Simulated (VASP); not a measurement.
# YbSi2 (P6/mmm) in VASP: further runs

Runs on YbSi2. Level: PBEsol+D3(BJ). Tasks: single point.

All numbers are computed with VASP 6.6.1; they aren't measurements. Logs are shortened: lines on timing, memory, paths and dates and some standing lists are left out, and cuts for length are marked.

**1. The cell of the first run**

The structure is hexagonal, space group P6/mmm (No. 191). The conventional cell has a = 4.086 Å, b = 4.086 Å, c = 4.112 Å, α = 90.00°, β = 90.00°, γ = 120.00°. Yb (site symmetry 6/mmm) has 12 Si at 3.13 Å and 8 Yb at 4.09 to 4.11 Å within 4.2 Å. Within 3.2 Å of Si (site symmetry -6m2) lie 3 Si at 2.36 Å and 6 Yb at 3.13 Å.

**2. Single point, PBEsol+D3(BJ)**

INCAR reads:

```
ALGO = Normal
EDIFF = 1E-6
ENCUT = 600
GGA = PS
GGA_COMPAT = False
ISIF = 2
ISMEAR = 0
IVDW = 12
LASPH = True
LCHARG = False
LMAXMIX = 6
LREAL = False
LWAVE = False
NBANDS = 23
NELM = 200
PREC = Accurate
SIGMA = 0.3
```

KPOINTS reads:

```
k-points
0
Gamma
  4 4 3
```

POSCAR reads:

```
YbSi2
1.0
    4.0858020000      0.0000000000      0.0000000000
   -2.0429010000      3.5384090000      0.0000000000
    0.0000000000      0.0000000000      4.1121520000
Yb Si
1 2
Direct
    0.0000000000      0.0000000000      0.0000000000
    0.6666666667      0.3333333333      0.5000000000
    0.3333333333      0.6666666667      0.5000000000
```

Potentials or basis: VASP PAW PBE potentials, release 64 (Yb, Si).

Started as:

```console
$ cat potpaw_PBE.64/Yb/POTCAR potpaw_PBE.64/Si/POTCAR > POTCAR
$ mpirun -np 1 vasp_std > vasp.out
```

OUTCAR:

```text
EDIFF = 1E-6
   ENCUT = 600
   GGA = PS
   ISIF = 2
   ISMEAR = 0
   IVDW = 12
   LASPH = True
   LREAL = False
   NELM = 200
   PREC = Accurate
 IVDW          = 12

 ion  position               nearest neighbor table
   1  0.000  0.000  0.000-   2 3.13   3 3.13   2 3.13   3 3.13   2 3.13   2 3.13   3 3.13   3 3.13
                             2 3.13   2 3.13   3 3.13   3 3.13
   2  0.667  0.333  0.500-   3 2.36   3 2.36   3 2.36   1 3.13   1 3.13   1 3.13   1 3.13   1 3.13
                             1 3.13
   3  0.333  0.667  0.500-   2 2.36   2 2.36   2 2.36   1 3.13   1 3.13   1 3.13   1 3.13   1 3.13
                             1 3.13

  LATTYP: Found a hexagonal cell.
 ALAT       =     4.0858020000
 C/A-ratio  =     1.0064491622

  Lattice vectors:

 A1 = (   4.0858020000,   0.0000000000,   0.0000000000)
 A2 = (  -2.0429010000,   3.5384090000,   0.0000000000)
 A3 = (   0.0000000000,   0.0000000000,   4.1121520000)

Analysis of symmetry for initial positions (statically):
=====================================================================
 Subroutine PRICEL returns:
 Original cell was already a primitive cell.

 Routine SETGRP: Setting up the symmetry group for a
 hexagonal supercell.

 Subroutine GETGRP returns: Found 24 space group operations
 (whereof 24 operations were pure point group operations)
 out of a pool of 24 trial point group operations.

The static configuration has the point symmetry D_6h.

Analysis of symmetry for dynamics (positions and initial velocities):
=====================================================================
 Subroutine PRICEL returns:
 Original cell was already a primitive cell.

 Routine SETGRP: Setting up the symmetry group for a
 hexagonal supercell.

 Subroutine GETGRP returns: Found 24 space group operations
 (whereof 24 operations were pure point group operations)
 out of a pool of 24 trial point group operations.

The dynamic configuration has the point symmetry D_6h.

 Subroutine INISYM returns: Found 24 space group operations
 (whereof 24 operations are pure point group operations),
 and found     1 'primitive' translations

----------------------------------------------------------------------------------------

                                     Primitive cell

  volume of cell :      59.4504

  direct lattice vectors                    reciprocal lattice vectors
     4.085802000  0.000000000  0.000000000     0.244749990  0.141306446  0.000000000
    -2.042901000  3.538409000  0.000000000     0.000000000  0.282612892  0.000000000
     0.000000000  0.000000000  4.112152000     0.000000000  0.000000000  0.243181672

  length of vectors
     4.085802000  4.085802583  4.112152000     0.282612932  0.282612892  0.243181672

  position of ions in fractional coordinates (direct lattice)
     0.000000000  0.000000000  0.000000000
     0.666666667  0.333333333  0.500000000
     0.333333333  0.666666667  0.500000000

  ion indices of the primitive-cell ions
   primitive index   ion index
                 1           1
                 2           2
                 3           3

----------------------------------------------------------------------------------------

 KPOINTS: k-points

Automatic generation of k-mesh.
 Grid dimensions read from file:
 generate k-points for:    4    4    3

 Generating k-lattice:

  Cartesian coordinates                     Fractional coordinates (reciprocal lattice)
     0.061187498  0.035326611  0.000000000     0.250000000 -0.000000000  0.000000000
     0.000000000  0.070653223  0.000000000     0.000000000  0.250000000  0.000000000
     0.000000000  0.000000000  0.081060557     0.000000000  0.000000000  0.333333333

  Length of vectors
     0.070653233  0.070653223  0.081060557

  Shift w.r.t. Gamma in fractional coordinates (k-lattice)
     0.000000000  0.000000000  0.000000000

 Subroutine IBZKPT returns following result:
 ===========================================

 Found      8 irreducible k-points:

 Following reciprocal coordinates:
            Coordinates               Weight
  0.000000  0.000000  0.000000      1.000000
  0.250000 -0.000000  0.000000      6.000000
  0.500000 -0.000000  0.000000      3.000000
  0.250000  0.250000  0.000000      6.000000
  0.000000  0.000000  0.333333      2.000000
  0.250000 -0.000000  0.333333     12.000000
  0.500000 -0.000000  0.333333      6.000000
  0.250000  0.250000  0.333333     12.000000
   k-points           NKPTS =      8   k-points in BZ     NKDIM =      8   number of bands    NBANDS=     23
   number of dos      NEDOS =    301   number of ions     NIONS =      3
   total plane-waves  NPLWV =  46656
   dimension x,y,z NGX =    36 NGY =   36 NGZ =   36
   dimension x,y,z NGXF=    72 NGYF=   72 NGZF=   72
   ions per type =               1   2
   NGX,Y,Z   is equivalent  to a cutoff of  14.65, 14.65, 14.55 a.u.
   NGXF,Y,Z  is equivalent  to a cutoff of  29.30, 29.30, 29.11 a.u.
 SYSTEM =  unknown system
   PREC   = accura    normal or accurate (medium, high low for compatibility)
   ISTART =      0    job   : 0-new  1-cont  2-samecut
   ICHARG =      2    charge: 1-file 2-atom 10-const
   ISPIN  =      1    spin polarized calculation?
   LNONCOLLINEAR =      F non collinear calculations
   LSORBIT =      F    spin-orbit coupling
   LASPH  =      T    aspherical Exc in radial PAW
   ENCUT  =  600.0 eV  44.10 Ry    6.64 a.u.   8.16  8.16  8.21*2*pi/ulx,y,z
   NELM   =    200;   NELMIN=  2; NELMDL= -5     # of ELM steps
   EDIFF  = 0.1E-05   stopping-criterion for ELM
   LREAL  =      F    real-space projection
   EDIFFG = 0.1E-04   stopping-criterion for IOM
   NSW    =      0    number of steps for IOM
   IBRION =     -1    ionic relax: 0-MD 1-quasi-New 2-CG
   NFREE  =      0    steps in history (QN), initial steepest desc. (CG)
   ISIF   =      2    stress and relaxation
   ISYM   =      2    0-nonsym 1-usesym 2-fastsym
   POTIM  = 0.5000    time-step for ionic-motion
   TEBEG  =    0.0;   TEEND  =   0.0 temperature during run
   PSTRESS=    0.0 pullay stress
   NELECT =      32.0000    total number of electrons
   NUPDOWN=      -1.0000    fix difference up-down
   EMIN   =  10.00;   EMAX   =-10.00  energy-range for DOS
   EFERMI =   0.00;   METHOD = LEGACY
   ISMEAR =     0;   SIGMA  =   0.30  broadening in eV -4-tet -1-fermi 0-gaus
   EFERMI_NEDOS =   21; number of points for ismear=-14 and -15
   IALGO  =     38    algorithm
   IMIX   =      4    mixing-type and parameters
     AMIX     =   0.40;   BMIX     =  1.00
     AMIX_MAG =   1.60;   BMIX_MAG =  1.00
  volume/ion in A,a.u.               =      19.82       133.73
  Fermi-wavevector in a.u.,A,eV,Ry     =   1.331701  2.516550 24.128939  1.773427
  Thomas-Fermi vector in A             =   2.460692
   LORBIT       =      0    0 simple, 1 ext, 2 COOP (PROOUT), +10 PAW based schemes
   GGA     = PS    functional components
   LHFCALC =     F    Hartree Fock is set to
   AEXX    =    0.0000 exact exchange contribution
   IVDW    =    12    specifies the selected vdW correction
   LEPSILON=     F    determine dielectric tensor
   LRPA    =     F    only Hartree local field effects (RPA)
 non-spin polarized calculation
 Gauss-broadening in eV      SIGMA  =   0.30
  energy-cutoff  :      600.00
  volume of cell :       59.45
 maximum number of plane-waves:      2027
 NGX is ok and might be reduce to    36
   NGX = 17   NGY = 17   NGZ = 17

 number of electron      32.0000007 magnetization

 Free energy of the ion-electron system (eV)
  ---------------------------------------------------
  ext. energy  EPLUGINS =         0.00000000
  ---------------------------------------------------
  free energy    TOTEN  =       -17.14586632 eV

  energy without entropy =      -17.05938552  energy(sigma->0) =      -17.10262592

 E-fermi :   5.6407     XC(G=0): -10.7703

 val. band max:        5.5594751688   @ k =   0.0000   0.0000   0.3333
 cond. band min:       5.7395707980   @ k =   0.0000   0.0000   0.3333
 fundamental gap:      0.1800956291
 Fermi energy:         5.6407001272

 k-point     1 :       0.0000    0.0000    0.0000
  band No.  band energies     occupation
      1     -45.9365      2.00000
      2     -18.2335      2.00000
      3     -18.1771      2.00000
      4     -18.1771      2.00000
      5      -6.2070      2.00000
      6       2.7510      2.00000
[... 15 lines left out ...]
     22       9.6052      0.00000
     23      10.4601      0.00000

 k-point     2 :       0.2500   -0.0000    0.0000
  band No.  band energies     occupation
      1     -45.9351      2.00000
      2     -18.2375      2.00000
      3     -18.2244      2.00000
      4     -18.1909      2.00000
      5      -5.4612      2.00000
      6      -0.1805      2.00000
[... 15 lines left out ...]
     22       9.8611      0.00000
     23      11.2920      0.00000

 k-point     3 :       0.5000   -0.0000    0.0000
  band No.  band energies     occupation
      1     -45.9337      2.00000
      2     -18.2965      2.00000
      3     -18.2153      2.00000
      4     -18.2046      2.00000
      5      -3.8223      2.00000
      6      -2.7808      2.00000
[... 15 lines left out ...]
     22      10.5347      0.00000
     23      13.7224      0.00000

 k-point     4 :       0.2500    0.2500    0.0000
  band No.  band energies     occupation
      1     -45.9337      2.00000
      2     -18.2737      2.00000
      3     -18.2277      2.00000
      4     -18.2153      2.00000
      5      -4.1173      2.00000
      6      -1.9453      2.00000
[... 15 lines left out ...]
     22      10.5365      0.00000
     23      11.8043      0.00000

 k-point     5 :       0.0000    0.0000    0.3333
  band No.  band energies     occupation
      1     -45.9354      2.00000
      2     -18.3072      2.00000
      3     -18.1709      2.00000
      4     -18.1709      2.00000
      5      -5.5721      2.00000
      6       0.4124      2.00000
[... 15 lines left out ...]
     22       9.3759      0.00000
     23      12.5235      0.00000

 k-point     6 :       0.2500   -0.0000    0.3333
  band No.  band energies     occupation
      1     -45.9341      2.00000
      2     -18.2922      2.00000
      3     -18.2271      2.00000
      4     -18.1841      2.00000
      5      -4.9975      2.00000
      6       0.0898      2.00000
[... 15 lines left out ...]
     22      10.3700      0.00000
     23      11.9612      0.00000

 k-point     7 :       0.5000   -0.0000    0.3333
  band No.  band energies     occupation
      1     -45.9327      2.00000
      2     -18.2827      2.00000
      3     -18.2769      2.00000
      4     -18.1973      2.00000
      5      -3.8621      2.00000
      6      -2.1610      2.00000
[... 15 lines left out ...]
     22      11.1024      0.00000
     23      12.0032      0.00000

 k-point     8 :       0.2500    0.2500    0.3333
  band No.  band energies     occupation
      1     -45.9327      2.00000
      2     -18.2772      2.00000
      3     -18.2613      2.00000
      4     -18.2188      2.00000
      5      -3.9375      2.00000
      6      -1.8249      2.00000
[... 15 lines left out ...]
     22      11.0990      0.00000
     23      11.7771      0.00000

------------------------ aborting loop because EDIFF is reached ----------------------------------------

 Edisp (eV)   -1.15154

 E8    (eV) :    -0.7967

  FORCE on cell =-STRESS in cart. coord.  units (eV):
  Direction    XX          YY          ZZ          XY          YZ          ZX
  --------------------------------------------------------------------------------------
  -------------------------------------------------------------------------------------
  Total      -2.95976    -2.95976    -3.77389     0.00000    -0.00000     0.00000
  in kB     -79.76511   -79.76514  -101.70577     0.00000    -0.00000     0.00000
  external pressure =      -87.08 kB  Pullay stress =        0.00 kB

 VOLUME and BASIS-vectors are now :
 -----------------------------------------------------------------------------
  energy-cutoff  :      600.00
  volume of cell :       59.45
      direct lattice vectors                 reciprocal lattice vectors
     4.085802000  0.000000000  0.000000000     0.244749990  0.141306446  0.000000000
    -2.042901000  3.538409000  0.000000000     0.000000000  0.282612892  0.000000000
     0.000000000  0.000000000  4.112152000     0.000000000  0.000000000  0.243181672

 POSITION                                       TOTAL-FORCE (eV/Angst)
 -----------------------------------------------------------------------------------
      0.00000      0.00000      0.00000         0.000000     -0.000000      0.000000
      2.04290      1.17947      2.05608         0.000000     -0.000000      0.000000
     -0.00000      2.35894      2.05608        -0.000000      0.000000     -0.000000
 -----------------------------------------------------------------------------------
    total drift:                                0.000000      0.000000      0.000000

  FREE ENERGIE OF THE ION-ELECTRON SYSTEM (eV)
  ---------------------------------------------------
  free  energy   TOTEN  =       -18.2974103128 eV

  energy  without entropy=      -18.2109295120  energy(sigma->0) =      -18.25416991
```

It took 82 s on 1 thread of Intel Xeon 8259CL, shared host; peak memory 0.23 GiB.

What came out:

```
Free energy                : -18.2974 eV
Pressure                   : -8.7 GPa
Band gap on the k mesh     : zero (bands 16 and 17 overlap by 0.46 eV)
Dispersion energy per atom : -0.384 eV
```

Stress tensor (GPa, compression positive):
```
 -7.98   0.00   0.00
  0.00  -7.98   0.00
  0.00   0.00 -10.17
```

Caveat: the k points lie up to 0.51 Å⁻¹ apart; so wide a smearing shifts energies and pressures; the PAW data sets were made with another functional, which shifts forces and pressure a little; spin-orbit coupling is left out, which moves the levels of the heavy elements. Spin polarisation is off, so any magnetic state and its effect on volume and gap are missing.

**3. Single point, PBEsol+D3(BJ)**

INCAR reads:

```
SYSTEM = YbSi2
PREC = Accurate
ENCUT = 600
EDIFF = 1E-6
ISMEAR = 0
SIGMA = 0.2
LREAL = .FALSE.
LASPH = .TRUE.
NELM = 200
ALGO = Normal
ISIF = 2
LWAVE = .FALSE.
LCHARG = .TRUE.
GGA = PS
IVDW = 12
LELF = .TRUE.
LVHAR = .TRUE.
NBANDS = 23
GGA_COMPAT = .FALSE.
LMAXMIX = 6
```

KPOINTS reads:

```
Automatic mesh
0
G
  4 4 3
  0 0 0
```

POSCAR is that of step 2.

Potentials or basis: VASP PAW PBE potentials, release 64 (Yb, Si).

Started as:

```console
$ cat potpaw_PBE.64/Yb/POTCAR potpaw_PBE.64/Si/POTCAR > POTCAR
$ mpirun -np 1 vasp_std > vasp.out
```

Wall time 1.9 min (1 thread of Intel Xeon 8259CL, shared host); peak memory 0.23 GiB.

It converged, with:

```
Free energy                : -18.2766 eV
Pressure                   : -9.3 GPa
Band gap on the k mesh     : zero (bands 16 and 17 overlap by 0.44 eV)
Dispersion energy per atom : -0.384 eV
```

Stress tensor (GPa, compression positive):
```
 -8.48   0.00   0.00
  0.00  -8.48   0.00
  0.00   0.00 -10.81
```

Levels at points of the mesh, in eV from the Fermi level:
```csv
k point,band 12,band 13,band 14,band 15,band 16,band 17,band 18,band 19,band 20,band 21
"(0.00, 0.00, 0.00)",-0.65,-0.57,-0.57,-0.43,-0.34,-0.06,1.56,1.56,3.82,3.99
"(0.50, 0.00, 0.00)",-0.53,-0.52,-0.48,-0.46,-0.40,1.26,2.68,2.73,3.41,4.46
```

Caveat: the k points lie up to 0.51 Å⁻¹ apart; the PAW data sets were made with another functional, which shifts forces and pressure a little; spin-orbit coupling is left out, which moves the levels of the heavy elements. Spin polarisation is off, so any magnetic state and its effect on volume and gap are missing.

**4. Single point, PBEsol+D3(BJ)**

INCAR reads:

```
SYSTEM = YbSi2
ALGO = Normal
EDIFF = 1E-6
ENCUT = 600
GGA = PS
GGA_COMPAT = .False.
ISIF = 2
ISMEAR = 0
IVDW = 12
LASPH = .True.
LCHARG = .False.
LMAXMIX = 6
LREAL = .False.
LWAVE = .False.
NBANDS = 23
NELM = 200
PREC = Accurate
SIGMA = 0.1
```

KPOINTS reads:

```
k-points
0
Gamma
  4 4 3
  0 0 0
```

POSCAR is that of step 3.

Started as:

```console
$ cat potpaw_PBE.64/Yb/POTCAR potpaw_PBE.64/Si/POTCAR > POTCAR
$ mpirun -np 1 vasp_std > vasp.out
```

Run time: 2.2 min. Hardware: 1 thread of Intel Xeon 8259CL, shared host; peak memory 0.23 GiB.

It converged, with:

| Item | Value |
| --- | --- |
| Free energy | -18.2677 eV |
| Pressure | -8.3 GPa |
| Band gap on the k mesh | zero (bands 16 and 17 overlap by 0.42 eV) |
| Dispersion energy per atom | -0.384 eV |

Stress tensor (GPa, compression positive):
```
-7.58  0.00  0.00
 0.00 -7.58  0.00
 0.00  0.00 -9.74
```

Levels at points of the mesh, in eV from the Fermi level:
| k point | band 14 | band 15 | band 16 | band 17 | band 18 | band 19 |
| --- | --- | --- | --- | --- | --- | --- |
| (0.00, 0.00, 0.00) | -0.53 | -0.39 | -0.30 | -0.03 | 1.56 | 1.56 |
| (0.50, 0.00, 0.00) | -0.44 | -0.42 | -0.36 | 1.28 | 2.69 | 2.74 |

Caveat: the k points lie up to 0.51 Å⁻¹ apart; the PAW data sets were made with another functional, which shifts forces and pressure a little; spin-orbit coupling is left out, which moves the levels of the heavy elements.

[end of part 1 of 2]
